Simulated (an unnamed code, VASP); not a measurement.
# In5Cl9 (R-3c) in two plane-wave programs, part 3 of 3

One calculation is typed for both programs; each brings its own data sets. How far apart do they land? Of the first pair: The structure shown is the start of the unnamed-code relaxation below; VASP solves that cell, so the two are compared at the walk's first step.

VASP 6.6.1 and the unnamed code.

So far. Step 3 (VASP: single point, r2SCAN, start cell, pair 1): The run ends at a pressure of -0.12 GPa, with forces up to 0.019 eV/Å.

## (6) VASP: single point, r2SCAN, relaxed cell, pair 2

Level of this step: r2SCAN; plane waves and PAW (In_d, Cl) (VASP).

The same cell, functional, mesh and smearing now go to VASP, with its own data sets.

Input file INCAR:

```
SYSTEM = In5Cl9
PREC = Accurate
ENCUT = 550
EDIFF = 1E-06
NELM = 120
ISMEAR = -1
SIGMA = 0.01
LREAL = .FALSE.
ALGO = Normal
METAGGA = R2SCAN
LASPH = .TRUE.
NBANDS = 148
LORBIT = 11
LWAVE = .FALSE.
LCHARG = .FALSE.
ISIF = 2
GGA_COMPAT = .FALSE.
EFERMI = MIDGAP
LMIXTAU = .TRUE.
KPAR = 4
```

Input file POSCAR:

```
In5Cl9
1.0
    6.2123503658      3.5867021726      5.9210633084
   -6.2123503658      3.5867021726      5.9210633084
    0.0000000000     -7.1734042954      5.9210633386
In Cl
10 18
Direct
    0.1477428709      0.1477428709      0.1477428709
    0.3522571291      0.3522571291      0.3522571291
    0.8522571291      0.8522571291      0.8522571291
    0.6477428709      0.6477428709      0.6477428709
    0.5616162177      0.2500000000      0.9383837823
    0.2500000000      0.9383837823      0.5616162177
    0.9383837823      0.5616162177      0.2500000000
    0.4383837823      0.7500000000      0.0616162177
    0.7500000000      0.0616162177      0.4383837823
    0.0616162177      0.4383837823      0.7500000000
    0.4178938402      0.5775542648      0.7708489848
    0.5775542648      0.7708489848      0.4178938402
    0.7708489848      0.4178938402      0.5775542648
    0.7291510152      0.9224457352      0.0821061598
    0.9224457352      0.0821061598      0.7291510152
    0.0821061598      0.7291510152      0.9224457352
    0.5821061598      0.4224457352      0.2291510152
    0.4224457352      0.2291510152      0.5821061598
    0.2291510152      0.5821061598      0.4224457352
    0.2708489848      0.0775542648      0.9178938402
    0.2500000000      0.4064980595      0.0935019405
    0.0935019405      0.2500000000      0.4064980595
    0.4064980595      0.0935019405      0.2500000000
    0.7500000000      0.5935019405      0.9064980595
    0.9064980595      0.7500000000      0.5935019405
    0.5935019405      0.9064980595      0.7500000000
    0.9178938402      0.2708489848      0.0775542648
    0.0775542648      0.9178938402      0.2708489848
```

Input file KPOINTS:

```
Automatic mesh
0
Gamma
3 3 3
0 0 0
```

PAW data sets: In_d and Cl (PBE family, release 64).

Run with:

```sh
mpirun -np 4 vasp_std
```

Output:

```text
[banner, memory and clock lines left out]
running    4 mpi-ranks, on    1 nodes
[...]
[... a notice as in an earlier step ...]

 [... a notice as in an earlier step ...]

 LDA part: xc-table for (None), standard interpolation
 POSCAR, INCAR and KPOINTS ok, starting setup
[...]
entering main loop
       N       E                     dE             d eps       ncg     rms          rms(c)
DAV:   1     0.303707844140E+04    0.30371E+04   -0.11258E+05  1776   0.196E+03
DAV:   2     0.362329034721E+03   -0.26747E+04   -0.26115E+04  1816   0.517E+02
DAV:   3    -0.340584961630E+03   -0.70291E+03   -0.66193E+03  2136   0.255E+02
DAV:   4    -0.424690749535E+03   -0.84106E+02   -0.83074E+02  2312   0.835E+01
[...]
DAV:  24    -0.367874762763E+03    0.36633E-05   -0.27261E-05  2032   0.203E-02    0.183E-01
DAV:  25    -0.367874791415E+03   -0.28652E-04   -0.10922E-05  1648   0.216E-02    0.190E-01
DAV:  26    -0.367874790542E+03    0.87354E-06   -0.20226E-06  1448   0.579E-03
   1 F= -.36787479E+03 E0= -.36787479E+03  d E =0.000000E+00
```

Hardware: 4 MPI ranks of Intel Xeon Platinum 8488C (Sapphire Rapids), shared host.

OUTCAR, selected parts (step 6):

```text
  Total       -0.2874366     -0.2874366     -0.0755416      0.0000000      0.0000000     -0.0000000
  in kB       -0.5817688     -0.5817688     -0.1528954      0.0000000      0.0000000     -0.0000000
  external PRESSURE =      -0.4388110 kB  Pullay stress =       0.0000000 kB

 POSITION                                       TOTAL-FORCE (eV/Angst)
 -----------------------------------------------------------------------------------
      0.00000      0.00000      2.62438         0.000000     -0.000000     -0.020584
      0.00000      0.00000      6.25721         0.000000      0.000000      0.020584
      0.00000      0.00000     15.13881         0.000000      0.000000      0.020584
      0.00000      0.00000     11.50598         0.000000     -0.000000     -0.020584
      1.93587     -3.82038     10.36186         0.002132      0.003692     -0.000000
     -4.27648      0.23368     10.36186         0.002132     -0.003692      0.000000
      2.34061      3.58670     10.36186        -0.004264      0.000000     -0.000000
     -1.93587      3.82038      7.40133        -0.002132     -0.003692      0.000000
      4.27648     -0.23368      7.40133        -0.002132      0.003692     -0.000000
     -2.34061     -3.58670      7.40133         0.004264      0.000000     -0.000000
     -0.99187     -1.95924     10.45836         0.003420      0.003042      0.000246
     -1.20081      1.83860     10.45836         0.000925     -0.004483      0.000246
      2.19268      0.12064     10.45836        -0.004344      0.001440      0.000246
     -1.20081      5.33480     10.26536         0.000925      0.004483     -0.000246
[...]
-----------------------------------------------------------------------------------
    total drift:                                0.000000      0.000000      0.000000

  FREE ENERGIE OF THE ION-ELECTRON SYSTEM (eV)
  ---------------------------------------------------
  free  energy   TOTEN  =      -367.8747905416 eV

  energy  without entropy=     -367.8747905416  energy(sigma->0) =     -367.87479054

[... 1 part as in an earlier step ...]

[... 2 further parts left out ...]
[key lines of the parts left out:]
E-fermi :   2.8963
```

The run ends at a pressure of -0.04 GPa, with forces up to 0.021 eV/Å.

## (7) Side by side

What differs besides the data sets and the points named for the pairs above, as far as they apply: the cutoff is 500 eV in the unnamed code and 550 eV in VASP; the unnamed code's pressure holds a Pulay correction, VASP's none. Total energies have different zeros and are not compared.

Both answers:

| quantity | unnamed code | VASP | difference |
| --- | --- | --- | --- |
| pressure (GPa) | -0.01 | -0.04 | +0.03 |
| gap on the k mesh (eV) | 3.273 | 3.291 | -0.017 |

The largest component of a force difference here is 14 meV/Å. A gap on the mesh is an upper bound, since the band edges may lie between its points. VASP's last cycles still show a density residual of 2e-02, so its state may not be settled.

## (8) Summary of results

| Item | Value |
| --- | --- |
| r.m.s. force difference (single point, r2SCAN, start cell, pair 1) | 3.8 meV/Å |
| difference in gap on the k mesh (single point, r2SCAN, relaxed cell, pair 2) | -0.017 eV |

In words: The r.m.s. force difference is 3.8 meV/Å (single point, r2SCAN, start cell, pair 1), within the 12 meV/Å picked in this series as the mark of a large difference. How closely two codes agree says nothing of how well the functional describes the real material.

[Lines on the potential files, build, host, timing and source positions are cut from VASP's logs without a mark.]

[Logs are printed without paths, hosts, clocks, repeated set-up lines and the standing remarks that a program may print on its own settings, such as how far it seeks lower states.]

[Hosts, paths, dates, database ids (printed as entryN), source tags and the programs' standing remarks are cut or masked in the printed files.]

[VASP runs that did not converge can be left out without a line of their own.]
